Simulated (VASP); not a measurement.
# ZrTaC2 (P1) in VASP: notebook

Runs on ZrTaC2. Level: PBE. Tasks: single point.

Everything below comes from runs of VASP 6.6.1. Logs are shortened: lines on timing, memory, paths and dates and some standing lists are left out, and cuts for length are marked.

**1. The cell of the first run**

The typed cell holds 16 atoms: a = 6.488 Å, b = 6.488 Å, c = 6.488 Å, α = 59.77°, β = 59.77°, γ = 59.77°.

**2. Single point, PBE**

INCAR reads:

```
PREC = Accurate ; ENCUT = 520
EDIFF = 1E-6 ; ISMEAR = -1
SIGMA = 0.3 ; LREAL = Auto
LASPH = True ; NELM = 100
ALGO = Fast ; ISIF = 2
LWAVE = False ; LCHARG = False
GGA = PE ; NBANDS = 76
```

KPOINTS reads:

```
Automatic mesh
0
Gamma
  2 2 2
```

POSCAR reads:

```
ZrTaC2
1.0
   -3.2325520000     -1.8663150000      5.3064720000
    3.2325520000     -1.8663150000      5.3064720000
    0.0000000000      3.7326290000      5.3064720000
Zr Ta C
4 4 8
Direct
   -0.0057899716      0.0200100774      0.0221128853
    0.5305060548      0.5186887662     -0.0450813535
    0.5300206145     -0.0012314737      0.5039309037
    0.0047584378      0.5091896117      0.4770870488
    0.5026437992      0.5331150801      0.4668967457
   -0.0349607882      0.0251774555      0.5304682623
    0.0567449914      0.4893753095     -0.0368553882
    0.5268211897      0.0092115735      0.0124861020
    0.7695409920      0.7699740864      0.7545137981
    0.2164350808      0.2992489072      0.2294438483
    0.2790331153      0.2443855675      0.7370044382
    0.7905777771      0.7337186763      0.2200640180
    0.2769005673      0.7874878679      0.2269403422
    0.7895565340      0.2433626909      0.7311341800
    0.7813551950      0.3096226444      0.2513264260
    0.2842506406      0.7630364420      0.7236635603
```

Potentials or basis: VASP PAW PBE potentials, release 64 (Zr_sv, Ta_pv, C).

Started as:

```console
$ cat potpaw_PBE.64/Zr_sv/POTCAR potpaw_PBE.64/Ta_pv/POTCAR potpaw_PBE.64/C/POTCAR > POTCAR
$ mpirun -np 1 vasp_std > vasp.out
```

OUTCAR:

```text
PREC = Accurate
   ENCUT = 520
   EDIFF = 1E-6
   ISMEAR = -1
   LREAL = Auto
   LASPH = True
   NELM = 100
   ISIF = 2
   GGA = PE

 ion  position               nearest neighbor table
   1  0.994  0.020  0.022-  13 2.25  12 2.28  14 2.29  11 2.35  15 2.40  16 2.55   3 3.06   7 3.08
                             8 3.10   2 3.13   4 3.13   6 3.22   6 3.27   4 3.35   2 3.37   8 3.39
   2  0.531  0.519  0.955-  16 2.19   9 2.27  14 2.29  10 2.46  13 2.48  15 2.55   3 3.01   4 3.08
                             1 3.13   8 3.15   7 3.15   5 3.21   5 3.28   7 3.35   8 3.37   1 3.37
   3  0.530  0.999  0.504-  11 2.19  16 2.21   9 2.25  12 2.52  15 2.59  10 2.70   6 3.01   2 3.01
                             1 3.06   4 3.13   8 3.17   5 3.25   5 3.27   8 3.32   4 3.36   1 3.41
   4  0.005  0.509  0.477-  10 2.10  12 2.16  14 2.21  11 2.45   9 2.48  13 2.53   2 3.08   6 3.11
                             3 3.13   1 3.13   5 3.22   7 3.24   7 3.27   5 3.28   1 3.35   3 3.36
   5  0.503  0.533  0.467-  15 2.05  13 2.14  16 2.24  12 2.25  11 2.36  14 2.53   8 3.02   7 3.06
                             6 3.15   2 3.21   4 3.22   3 3.25   3 3.27   4 3.28   2 3.28   6 3.35
   6  0.965  0.025  0.530-  14 1.93   9 2.07  15 2.17  16 2.38  10 2.42  13 2.50   8 2.98   3 3.01
                             4 3.11   5 3.15   7 3.18   1 3.22   1 3.27   5 3.35   7 3.38   4 3.41
   7  0.057  0.489  0.963-  10 1.99  15 2.14  11 2.16   9 2.29  12 2.30  16 2.30   5 3.06   1 3.08
                             8 3.09   2 3.15   6 3.18   4 3.24   4 3.27   2 3.35   6 3.38   8 3.41
   8  0.527  0.009  0.012-  13 2.17  12 2.18   9 2.28  14 2.29  10 2.36  11 2.40   6 2.98   5 3.02
                             7 3.09   1 3.10   2 3.15   3 3.17   3 3.32   2 3.37   1 3.39   7 3.41
   9  0.770  0.770  0.755-   6 2.07   3 2.25   2 2.27   8 2.28   7 2.29   4 2.48
  10  0.216  0.299  0.229-   7 1.99   4 2.10   8 2.36   6 2.42   2 2.46   3 2.70
  11  0.279  0.244  0.737-   7 2.16   3 2.19   1 2.35   5 2.36   8 2.40   4 2.45
  12  0.791  0.734  0.220-   4 2.16   8 2.18   5 2.25   1 2.28   7 2.30   3 2.52
  13  0.277  0.787  0.227-   5 2.14   8 2.17   1 2.25   2 2.48   6 2.50   4 2.53
  14  0.790  0.243  0.731-   6 1.93   4 2.21   8 2.29   2 2.29   1 2.29   5 2.53
  15  0.781  0.310  0.251-   5 2.05   7 2.14   6 2.17   1 2.40   2 2.55   3 2.59
  16  0.284  0.763  0.724-   2 2.19   3 2.21   5 2.24   7 2.30   6 2.38   1 2.55

  LATTYP: Found a trigonal (rhomboedric) cell.
 ALAT       =     6.4877707418
 COS(alpha) =     0.5034876611

  Lattice vectors:

 A1 = (  -3.2325520000,  -1.8663150000,   5.3064720000)
 A2 = (   3.2325520000,  -1.8663150000,   5.3064720000)
 A3 = (   0.0000000000,   3.7326290000,   5.3064720000)

Analysis of symmetry for initial positions (statically):
=====================================================================
 Subroutine PRICEL returns:
 Original cell was already a primitive cell.

[... 145 lines left out ...]
   EMIN   =  10.00;   EMAX   =-10.00  energy-range for DOS
   EFERMI =   0.00;   METHOD = LEGACY
   ISMEAR =    -1;   SIGMA  =   0.30  broadening in eV -4-tet -1-fermi 0-gaus
   EFERMI_NEDOS =   21; number of points for ismear=-14 and -15
   IALGO  =     68    algorithm
   IMIX   =      4    mixing-type and parameters
     AMIX     =   0.40;   BMIX     =  1.00
     AMIX_MAG =   1.60;   BMIX_MAG =  1.00
  volume/ion in A,a.u.               =      12.01        81.01
  Fermi-wavevector in a.u.,A,eV,Ry     =   1.414880  2.673735 27.237298  2.001885
  Thomas-Fermi vector in A             =   2.536376
   LORBIT       =      0    0 simple, 1 ext, 2 COOP (PROOUT), +10 PAW based schemes
   GGA     = PE    functional components
   LHFCALC =     F    Hartree Fock is set to
   AEXX    =    0.0000 exact exchange contribution
   IVDW    =     0    specifies the selected vdW correction
   LEPSILON=     F    determine dielectric tensor
   LRPA    =     F    only Hartree local field effects (RPA)
 non-spin polarized calculation
 RMM-DIIS sequential band-by-band and
  energy-cutoff  :      520.00
  volume of cell :      192.08
 maximum number of plane-waves:      5186
   NGX = 25   NGY = 25   NGZ = 25

 number of electron     124.0000001 magnetization

 Free energy of the ion-electron system (eV)
  ---------------------------------------------------
  ext. energy  EPLUGINS =         0.00000000
  ---------------------------------------------------
  free energy    TOTEN  =      -163.42544385 eV

  energy without entropy =     -162.01006222  energy(sigma->0) =     -162.71775303

 E-fermi :   9.1176     XC(G=0): -12.6108

 val. band max:        9.0833527909   @ k =   0.0000   0.0000   0.0000
 cond. band min:       9.1846818647   @ k =  -0.0000  -0.0000   0.5000
 fundamental gap:      0.1013290738
 Fermi energy:         9.1176215953

 k-point     1 :       0.0000    0.0000    0.0000
  band No.  band energies     occupation
      1     -39.4818      2.00000
      2     -39.3935      2.00000
      3     -39.3480      2.00000
      4     -39.2753      2.00000
      5     -26.0083      2.00000
      6     -25.9686      2.00000
[... 605 lines left out ...]
     73      12.2231      0.00006
     74      12.6686      0.00001
 [bands above 74 left out]

------------------------ aborting loop because EDIFF is reached ----------------------------------------

  FORCE on cell =-STRESS in cart. coord.  units (eV):
  Direction    XX          YY          ZZ          XY          YZ          ZX
  --------------------------------------------------------------------------------------
  -------------------------------------------------------------------------------------
  Total       14.5060819     15.2428136     13.2531637     -0.7485602      1.7769903      0.7510983
  in kB      120.9966070    127.1417562    110.5458969     -6.2438117     14.8220449      6.2649827
  external PRESSURE =     119.5614200 kB  Pullay stress =       0.0000000 kB

 VOLUME and BASIS-vectors are now :
 -----------------------------------------------------------------------------
  energy-cutoff  :      520.00
  volume of cell :      192.08
      direct lattice vectors                 reciprocal lattice vectors
    -3.232552000 -1.866315000  5.306472000    -0.154676553 -0.089302554  0.062816369
     3.232552000 -1.866315000  5.306472000     0.154676553 -0.089302554  0.062816369
     0.000000000  3.732629000  5.306472000     0.000000000  0.178605108  0.062816386

 POSITION                                       TOTAL-FORCE (eV/Angst)
 -----------------------------------------------------------------------------------
     -3.14915     -1.81031      5.49927        -1.869541     -2.032202      0.113880
     -0.03820      1.60623     10.63477         0.240190      2.435240      1.503998
      1.51525     -0.97222     10.78657         2.291167     -0.833736     -0.887372
      1.63060      0.82160      5.25890        -0.938883     -0.552771      2.414585
      0.09850     -0.19030      7.97380         0.057826      0.475978      0.745047
     -3.03815      0.13199      8.06947        -4.147919     -3.460816     -0.318715
[... 8 lines left out ...]
     -1.52490     -1.09800      7.12290        -1.428066      0.836406     -4.069617
      1.54770      0.74660      9.39750         0.914474      0.910594     -1.126359
 -----------------------------------------------------------------------------------
    total drift:                                0.002705      0.000592      0.006623

  FREE ENERGIE OF THE ION-ELECTRON SYSTEM (eV)
  ---------------------------------------------------
  free  energy   TOTEN  =      -163.4254438525 eV

  energy  without entropy=     -162.0100622163  energy(sigma->0) =     -162.71775303
```

OSZICAR:

```text
N       E                     dE             d eps       ncg     rms          rms(c)
DAV:   1     0.122851112474E+04    0.12285E+04   -0.66044E+04  1216   0.168E+03
DAV:   2    -0.748759359333E+02   -0.13034E+04   -0.12567E+04  1360   0.493E+02
DAV:   3    -0.185234029522E+03   -0.11036E+03   -0.10854E+03  1680   0.126E+02
[... 24 lines left out ...]
RMM:  28    -0.163425439264E+03   -0.16286E-05   -0.16628E-05  1288   0.133E-02    0.340E-03
RMM:  29    -0.163425440694E+03   -0.14305E-05   -0.14850E-05  1309   0.126E-02    0.349E-03
RMM:  30    -0.163425441890E+03   -0.11958E-05   -0.12268E-05  1215   0.117E-02    0.353E-03
RMM:  31    -0.163425442968E+03   -0.10784E-05   -0.11533E-05  1269   0.111E-02    0.363E-03
RMM:  32    -0.163425443853E+03   -0.88409E-06   -0.94349E-06  1153   0.104E-02
   1 F= -.16342544E+03 E0= -.16271775E+03  d E =-.141538E+01
```

stdout:

```text
POSCAR found type information on POSCAR ZrTaC
 POSCAR found :  3 types and      16 ions
 scaLAPACK will be used
 LDA part: xc-table for (Slater+PW92), standard interpolation
 POSCAR, INCAR and KPOINTS ok, starting setup
 FFT: planning ... GRIDC
 FFT: planning ... GRID_SOFT
 FFT: planning ... GRID
 WAVECAR not read
 entering main loop
WARNING in EDDRMM: call to ZHEGV failed, returncode =   6  3     49
WARNING in EDDRMM: call to ZHEGV failed, returncode =   6  3     17
WARNING in EDDRMM: call to ZHEGV failed, returncode =   8  4     20
WARNING in EDDRMM: call to ZHEGV failed, returncode =   6  3     24
WARNING in EDDRMM: call to ZHEGV failed, returncode =   6  3     18
WARNING in EDDRMM: call to ZHEGV failed, returncode =   8  4     69
WARNING in EDDRMM: call to ZHEGV failed, returncode =   8  4     71
WARNING in EDDRMM: call to ZHEGV failed, returncode =   6  3     67
```

Wall time 7.8 min (1 thread of Intel Xeon Platinum 8488C (Sapphire Rapids), shared host); peak memory 0.38 GiB.

What came out:

```yaml
Free_energy: -163.4254 eV
Pressure: 12.0 GPa
Largest_force: 5.411 eV/Å
Band_gap_on_the_k_mesh: zero (bands 62 and 63 overlap by 0.16 eV)
```

Forces on the atoms (eV/Å):
```
Zr  -1.870 -2.032  0.114
Zr   0.240  2.435  1.504
Zr   2.291 -0.834 -0.887
Zr  -0.939 -0.553  2.415
Ta   0.058  0.476  0.745
Ta  -4.148 -3.461 -0.319
Ta   2.547 -0.814  0.161
Ta   0.612 -0.348 -1.651
C    0.050 -0.044 -0.677
C   -4.718 -0.012  1.120
C    1.189 -0.233  1.446
C    2.795  0.410  0.562
C   -0.599  1.399 -0.386
C    3.005  1.863  1.049
C   -1.428  0.836 -4.070
C    0.914  0.911 -1.126
```

Stress tensor (GPa, compression positive):
```
12.10 -0.62  0.63
-0.62 12.71  1.48
 0.63  1.48 11.05
```

Caveat: the k points lie up to 0.59 Å⁻¹ apart; the atoms stand as in a frame of molecular dynamics; so wide a smearing shifts energies and pressures; spin-orbit coupling is left out, which moves the levels of the heavy elements; forces of over 1 eV/Å act on the atoms, so gaps and moduli don't describe the material at rest.

**3. Single point, PBE**

INCAR reads:

```
SYSTEM = ZrTaC2
PREC = Accurate
ENCUT = 520
EDIFF = 1E-6
ISMEAR = -1
SIGMA = 0.3
LREAL = Auto
LASPH = .True.
NELM = 100
ALGO = Fast
ISIF = 2
LWAVE = .False.
LCHARG = .True.
GGA = PE
LELF = .True.
LVHAR = .True.
NBANDS = 76
```

KPOINTS reads:

```
Automatic mesh
0
Gamma
  2 2 2
  0 0 0
```

POSCAR reads:

```
ZrTaC2
1.0
   -3.2325520000     -1.8663150000      5.3064720000
    3.2325520000     -1.8663150000      5.3064720000
    0.0000000000      3.7326290000      5.3064720000
Zr Ta C
4 4 8
Direct
    0.0348602263     -0.0283715485      0.0172559118
    0.4884702356      0.4971011873      0.0481662469
    0.4959763374      0.0005164036      0.5027587392
   -0.0043348895      0.4890214432      0.5254949756
    0.5161583306      0.5074036377      0.4868389157
   -0.0171538270      0.0068210387      0.5301131621
    0.0185180714      0.4982009968     -0.0282212489
    0.5015112699      0.0032980934      0.0029291116
    0.7706583272      0.7324532187      0.7665320139
    0.2235556182      0.2628743979      0.2602807929
    0.2546412873      0.2458247238      0.7549443632
    0.7583842505      0.7433187542      0.2399249545
    0.2653703736      0.7439086926      0.2740783133
    0.7696113669      0.2368125132      0.7252539654
    0.7541241623      0.2613556005      0.2638636504
    0.2443927200      0.7295202601      0.7844681063
```

Potentials or basis: VASP PAW PBE potentials, release 64 (Zr_sv, Ta_pv, C).

Started as:

```console
$ cat potpaw_PBE.64/Zr_sv/POTCAR potpaw_PBE.64/Ta_pv/POTCAR potpaw_PBE.64/C/POTCAR > POTCAR
$ mpirun -np 1 vasp_std > vasp.out
```

It took 8.5 min on 1 thread of Intel Xeon Platinum 8488C (Sapphire Rapids), shared host; peak memory 0.39 GiB.

It converged, with:

- Free energy: -165.3869 eV
- Pressure: 8.0 GPa
- Largest force: 3.930 eV/Å
- Band gap on the k mesh: zero (bands 62 and 63 overlap by 0.07 eV)

Forces on the atoms (eV/Å):
```
Zr   2.911  0.752 -0.707
Zr  -1.572 -2.702 -2.252
Zr  -0.995  0.539  0.482
Zr   0.346 -1.217 -0.599
Ta   0.192  1.352  0.693
Ta  -2.284 -2.170 -1.850
Ta  -0.135  2.393  2.122
Ta  -0.420  0.049  0.501
C    2.176 -0.222 -0.121
C   -2.110 -0.283 -0.271
C   -0.479  0.075  1.099
C    0.612  0.698  0.229
C    0.778 -0.357 -0.025
C    2.154  2.830  1.671
C   -1.013  0.463 -0.300
C   -0.161 -2.200 -0.671
```

Stress tensor (GPa, compression positive):
```
9.43 0.71 1.79
0.71 5.82 2.73
1.79 2.73 8.74
```

Levels at points of the mesh, in eV from the Fermi level:
```csv
k point,band 58,band 59,band 60,band 61,band 62,band 63,band 64,band 65
"(0.00, 0.00, 0.00)",-1.08,-1.05,-0.97,-0.25,-0.16,0.03,0.05,0.15
"(0.50, 0.00, 0.00)",-2.61,-2.49,-2.41,-0.25,0.05,0.27,0.48,0.64
"(0.00, 0.50, 0.00)",-2.59,-2.40,-2.28,-0.24,0.10,0.21,0.44,0.52
"(0.00, 0.00, 0.50)",-2.59,-2.57,-2.45,-0.07,0.07,0.13,0.35,0.62
"(0.50, 0.50, 0.00)",-2.03,-1.60,-1.42,-1.26,-1.18,1.33,1.64,1.67
"(0.50, 0.00, 0.50)",-2.38,-1.52,-1.46,-0.92,-0.79,1.15,1.55,1.70
"(0.00, 0.50, 0.50)",-1.94,-1.74,-1.49,-1.37,-1.28,1.32,1.58,1.70
"(0.50, 0.50, 0.50)",-2.51,-2.31,-2.16,-0.20,0.04,0.14,0.36,0.69
```

Caveat: the k points lie up to 0.59 Å⁻¹ apart; the atoms stand as in a frame of molecular dynamics; so wide a smearing shifts energies and pressures; spin-orbit coupling is left out, which moves the levels of the heavy elements; forces of over 1 eV/Å act on the atoms, so gaps and moduli don't describe the material at rest.

(Part 1 of 2 ends here.)
